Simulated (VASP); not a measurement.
# Cs2AgSbBr6 (Fm-3m) in VASP: notebook, part 3 of 4

VASP 6.6.1. The steps go on from the part before.

### Step 4. Optical spectrum, PBEsol

Input file INCAR:

```
PREC     = Accurate       # precision mode
ENCUT    = 520            # plane-wave cutoff, eV
EDIFF    = 1E-7           # SCF threshold, eV
ISMEAR   = 0              # smearing method
SIGMA    = 0.03           # smearing width, eV
LREAL    = F              # projectors in reciprocal space
LASPH    = T              # aspherical terms in the spheres
NELM     = 80             # most SCF steps
ALGO     = Normal         # electronic algorithm
ISIF     = 2              # what is computed and relaxed
LWAVE    = F              # write WAVECAR
LCHARG   = F              # write CHGCAR
GGA      = PS             # functional
LOPTICS  = T              # frequency-dependent dielectric function
NBANDS   = 70             # bands
NEDOS    = 2000           # points of the DOS
CSHIFT   = 0.05         
KPAR     = 4
```

Input file KPOINTS:

```
regular mesh
0
Gamma
  4 4 4
```

Input file POSCAR:

```
Cs2AgSbBr6                              
1.0
    0.0000000000      5.5420495213      5.5420495213
    5.5420495213      0.0000000000      5.5420495213
    5.5420495213      5.5420495213      0.0000000000
  Cs              Ag              Sb              Br            
     2     1     1     6
Direct
     0.7500000000000000    0.7500000000000000    0.7500000000000000
     0.2500000000000000    0.2500000000000000    0.2500000000000000
     0.5000000000000000    0.5000000000000000    0.5000000000000000
     0.0000000000000000    0.0000000000000000    0.0000000000000000
     0.7485775374942776    0.2514224625057224    0.2514224625057224
     0.2514224625057224    0.2514224625057224    0.7485775374942776
     0.2514224625057224    0.7485775374942776    0.7485775374942776
     0.2514224625057224    0.7485775374942776    0.2514224625057224
     0.7485775374942776    0.2514224625057224    0.7485775374942776
     0.7485775374942776    0.7485775374942776    0.2514224625057224
```

Potentials or basis: VASP PAW PBE potentials, release 64 (Cs_sv, Ag, Sb, Br).

On the command line:

```sh
$ cat potpaw_PBE.64/Cs_sv/POTCAR potpaw_PBE.64/Ag/POTCAR potpaw_PBE.64/Sb/POTCAR potpaw_PBE.64/Br/POTCAR > POTCAR
$ mpirun -np 4 vasp_std > vasp.out
```

OUTCAR:

```text
PREC = Accurate
   ENCUT = 520
   EDIFF = 1E-7
   ISMEAR = 0
   LREAL = F
   LASPH = T
   NELM = 80
   ISIF = 2
   GGA = PS

 ion  position               nearest neighbor table
   1  0.750  0.750  0.750-
   2  0.250  0.250  0.250-
   3  0.500  0.500  0.500-   5 2.76   6 2.76   7 2.76   8 2.76   9 2.76  10 2.76
   4  0.000  0.000  0.000-   5 2.79   6 2.79   7 2.79   8 2.79   9 2.79  10 2.79
   5  0.749  0.251  0.251-   3 2.76   4 2.79
   6  0.251  0.251  0.749-   3 2.76   4 2.79
   7  0.251  0.749  0.749-   3 2.76   4 2.79
   8  0.251  0.749  0.251-   3 2.76   4 2.79
   9  0.749  0.251  0.749-   3 2.76   4 2.79
  10  0.749  0.749  0.251-   3 2.76   4 2.79

  LATTYP: Found a face centered cubic cell.
 ALAT       =    11.0840990426

  Lattice vectors:

 A1 = (   0.0000000000,   5.5420495213,   5.5420495213)
 A2 = (   5.5420495213,   0.0000000000,   5.5420495213)
 A3 = (   5.5420495213,   5.5420495213,   0.0000000000)

Analysis of symmetry for initial positions (statically):
=====================================================================
 Subroutine PRICEL returns:
 Original cell was already a primitive cell.

 Routine SETGRP: Setting up the symmetry group for a
 face centered cubic supercell.

 Subroutine GETGRP returns: Found 48 space group operations
 (whereof 48 operations were pure point group operations)
 out of a pool of 48 trial point group operations.

The static configuration has the point symmetry O_h .

Analysis of symmetry for dynamics (positions and initial velocities):
=====================================================================
 Subroutine PRICEL returns:
 Original cell was already a primitive cell.

 Routine SETGRP: Setting up the symmetry group for a
 face centered cubic supercell.

 Subroutine GETGRP returns: Found 48 space group operations
 (whereof 48 operations were pure point group operations)
 out of a pool of 48 trial point group operations.

The dynamic configuration has the point symmetry O_h .

 Subroutine INISYM returns: Found 48 space group operations
 (whereof 48 operations are pure point group operations),
 and found     1 'primitive' translations

----------------------------------------------------------------------------------------

                                     Primitive cell

  volume of cell :     340.4405

[... 149 lines left out ...]
      4     -12.8012      2.00000
      5     -12.8012      2.00000
      6     -12.8012      2.00000
[... 413 lines left out ...]
     49       7.8152      0.00000
     50       7.8533      0.00000
 [bands above 50 left out]

------------------------ aborting loop because EDIFF is reached ----------------------------------------

  FORCE on cell =-STRESS in cart. coord.  units (eV):
  Direction    XX          YY          ZZ          XY          YZ          ZX
  --------------------------------------------------------------------------------------
  -------------------------------------------------------------------------------------
  Total       -0.0342507     -0.0342507     -0.0342507      0.0000000      0.0000000      0.0000000
  in kB       -0.1611902     -0.1611902     -0.1611902      0.0000000      0.0000000      0.0000000
  external PRESSURE =      -0.1611902 kB  Pullay stress =       0.0000000 kB

 VOLUME and BASIS-vectors are now :
 -----------------------------------------------------------------------------
  energy-cutoff  :      520.00
  volume of cell :      340.44
      direct lattice vectors                 reciprocal lattice vectors
     0.000000000  5.542049521  5.542049521    -0.090219331  0.090219331  0.090219331
     5.542049521  0.000000000  5.542049521     0.090219331 -0.090219331  0.090219331
     5.542049521  5.542049521  0.000000000     0.090219331  0.090219331 -0.090219331

 POSITION                                       TOTAL-FORCE (eV/Angst)
 -----------------------------------------------------------------------------------
      8.31307      8.31307      8.31307        -0.000000      0.000000      0.000000
      2.77102      2.77102      2.77102        -0.000000      0.000000     -0.000000
      5.54205      5.54205      5.54205        -0.000000      0.000000     -0.000000
      0.00000      0.00000      0.00000        -0.000000      0.000000      0.000000
      2.78679      5.54205      5.54205        -0.001626      0.000000      0.000000
      5.54205      5.54205      2.78679        -0.000000      0.000000     -0.001626
      8.29731      5.54205      5.54205         0.001626      0.000000      0.000000
      5.54205      2.78679      5.54205        -0.000000     -0.001626      0.000000
      5.54205      8.29731      5.54205        -0.000000      0.001626      0.000000
      5.54205      5.54205      8.29731        -0.000000      0.000000      0.001626
 -----------------------------------------------------------------------------------
    total drift:                                0.000000      0.000000      0.000000

  FREE ENERGIE OF THE ION-ELECTRON SYSTEM (eV)
  ---------------------------------------------------
  free  energy   TOTEN  =       -31.6671534756 eV

  energy  without entropy=      -31.6671534756  energy(sigma->0) =      -31.66715348

 electrical conductivity sigma (Mega S m-1) (frequency dependency in vasprun.xml)
  --------------------------------------------------------------------------------------
       0.000       0.000       0.000
       0.000       0.000      -0.000
       0.000      -0.000       0.000

  frequency dependent IMAGINARY DIELECTRIC FUNCTION (independent particle, no local field effects) density-density
     E(ev)      X         Y         Z        XY        YZ        ZX
  --------------------------------------------------------------------------------------------------------------
     0.00000     0.00000     0.00000     0.00000     0.00000     0.00000     0.00000
     0.38561     0.02551     0.02551     0.02551    -0.00000    -0.00000     0.00000
     0.77122     0.06117     0.06117     0.06117    -0.00000    -0.00000     0.00000
     1.15683     0.13365     0.13365     0.13365    -0.00000    -0.00000     0.00000
     1.54244     0.41232     0.41232     0.41232    -0.00000    -0.00000     0.00000
     1.92806    15.18568    15.18568    15.18568    -0.00000    -0.00000     0.00000
[... 92 lines left out ...]
    37.78989     0.00043     0.00043     0.00043     0.00000    -0.00000    -0.00000
    38.17550     0.00041     0.00041     0.00041     0.00000    -0.00000    -0.00000

  frequency dependent      REAL DIELECTRIC FUNCTION (independent particle, no local field effects) density-density
     E(ev)        X           Y           Z          XY          YZ          ZX
  --------------------------------------------------------------------------------------------------------------
     0.00000     6.68154     6.68154     6.68154    -0.00000    -0.00000     0.00000
     0.38561     6.77702     6.77702     6.77702    -0.00000    -0.00000     0.00000
     0.77122     7.09908     7.09908     7.09908    -0.00000    -0.00000     0.00000
     1.15683     7.80533     7.80533     7.80533    -0.00000    -0.00000     0.00000
     1.54244     9.58080     9.58080     9.58080    -0.00000    -0.00000     0.00000
     1.92806    11.11718    11.11718    11.11718    -0.00000    -0.00000     0.00000
[... 92 lines left out ...]
    37.78989     0.85201     0.85201     0.85201    -0.00000     0.00000     0.00000
    38.17550     0.85524     0.85524     0.85524    -0.00000     0.00000     0.00000

  frequency dependent IMAGINARY DIELECTRIC FUNCTION (independent particle, no local field effects) current-current
     E(ev)      X         Y         Z        XY        YZ        ZX
  --------------------------------------------------------------------------------------------------------------
     0.00000    29.46980    29.46980    29.46980    -0.00000     0.00000    -0.00000
     0.38561     1.52366     1.52366     1.52366    -0.00000     0.00000    -0.00000
     0.77122     0.85204     0.85204     0.85204    -0.00000    -0.00000    -0.00000
     1.15683     0.72206     0.72206     0.72206    -0.00000    -0.00000    -0.00000
     1.54244     0.96951     0.96951     0.96951    -0.00000    -0.00000    -0.00000
     1.92806    15.72427    15.72427    15.72427    -0.00000    -0.00000    -0.00000
[... 92 lines left out ...]
    37.78989     0.00003     0.00003     0.00003    -0.00000     0.00000    -0.00000
    38.17550     0.00003     0.00003     0.00003    -0.00000     0.00000    -0.00000

  frequency dependent      REAL DIELECTRIC FUNCTION (independent particle, no local field effects) current-current
     E(ev)        X           Y           Z          XY          YZ          ZX
  --------------------------------------------------------------------------------------------------------------
     0.00000     6.67545     6.67545     6.67545    -0.00000     0.00000    -0.00000
     0.38561     6.77038     6.77038     6.77038    -0.00000     0.00000    -0.00000
     0.77122     7.09125     7.09125     7.09125    -0.00000     0.00000    -0.00000
     1.15683     7.79429     7.79429     7.79429    -0.00000    -0.00000    -0.00000
     1.54244     9.55660     9.55660     9.55660    -0.00000    -0.00000    -0.00000
     1.92806    10.22059    10.22059    10.22059     0.00000     0.00000    -0.00000
[... 92 lines left out ...]
    37.78989     0.85202     0.85202     0.85202    -0.00000     0.00000     0.00000
    38.17550     0.85524     0.85524     0.85524    -0.00000     0.00000     0.00000
```

Run time: 53 s. Hardware: 4 MPI ranks of Intel Xeon 6975P-C (Granite Rapids), shared host; peak memory 0.78 GiB.

What came out:

```
Free energy            : -31.6672 eV
Pressure               : 0.0 GPa
Band gap on the k mesh : 0.63 eV, indirect (least direct gap 1.93 eV)
```

Levels at points of the mesh, in eV from the valence-band top:
```
           k point  band 34  band 35  band 36  band 37  band 38  band 39  band 40  band 41  band 42  band 43
(0.00, 0.00, 0.00)    -1.57    -1.57    -1.57    -1.06    -1.06     1.66     1.66     1.66     3.23     4.01
(0.50, 0.00, 0.00)    -1.92    -1.91    -1.62    -1.62    -1.43     0.63     3.15     3.15     4.54     4.67
(0.50, 0.50, 0.00)    -1.96    -1.96    -1.59    -1.07     0.00     2.16     2.16     2.52     4.06     4.89
```

Dielectric function (mean over the directions given):
```
energy (eV)  real part  imaginary part
       0.29       6.73            0.02
       0.77       7.10            0.06
       1.25       8.09            0.17
       1.74      12.17            1.27
       2.22       6.29            2.52
       2.80      -1.34           10.03
       3.28      -0.73            6.26
       3.76       1.73            1.68
       4.24       0.20            3.17
       4.82       1.66            2.51
       5.30       1.02            1.82
       5.78       3.07            1.44
       6.27       3.83            1.69
       6.84       3.65            4.58
       7.33       2.25            5.24
       7.81       0.43            4.11
       8.29       0.56            2.93
       8.77       0.97            2.23
       9.35      -0.01            3.24
       9.83       1.42            3.97
      10.32      -0.27            2.91
      10.80       0.29            2.57
      11.38      -0.26            1.40
      11.86      -0.08            1.76
      12.34       0.23            1.66
      12.82       0.68            1.90
      13.40      -0.20            2.46
      13.88      -0.97            1.79
      14.36      -0.73            1.14
      14.85      -1.16            0.99
      15.33      -0.49            0.58
      15.91      -0.85            0.43
      16.39      -0.59            0.40
      16.87      -0.29            0.26
      17.35      -0.29            0.19
      17.93      -0.09            0.12
      18.41       0.00            0.04
      18.89       0.11            0.02
      19.38       0.20            0.01
      19.96       0.28            0.02
```

Caveat: spectra need much finer meshes, so this one isn't converged; independent-particle spectra lack excitons; the PAW data sets were made with another functional, which shifts forces and pressure a little; spin-orbit coupling is left out, which moves the levels of the heavy elements.

(Continued in part 4 of 4.)
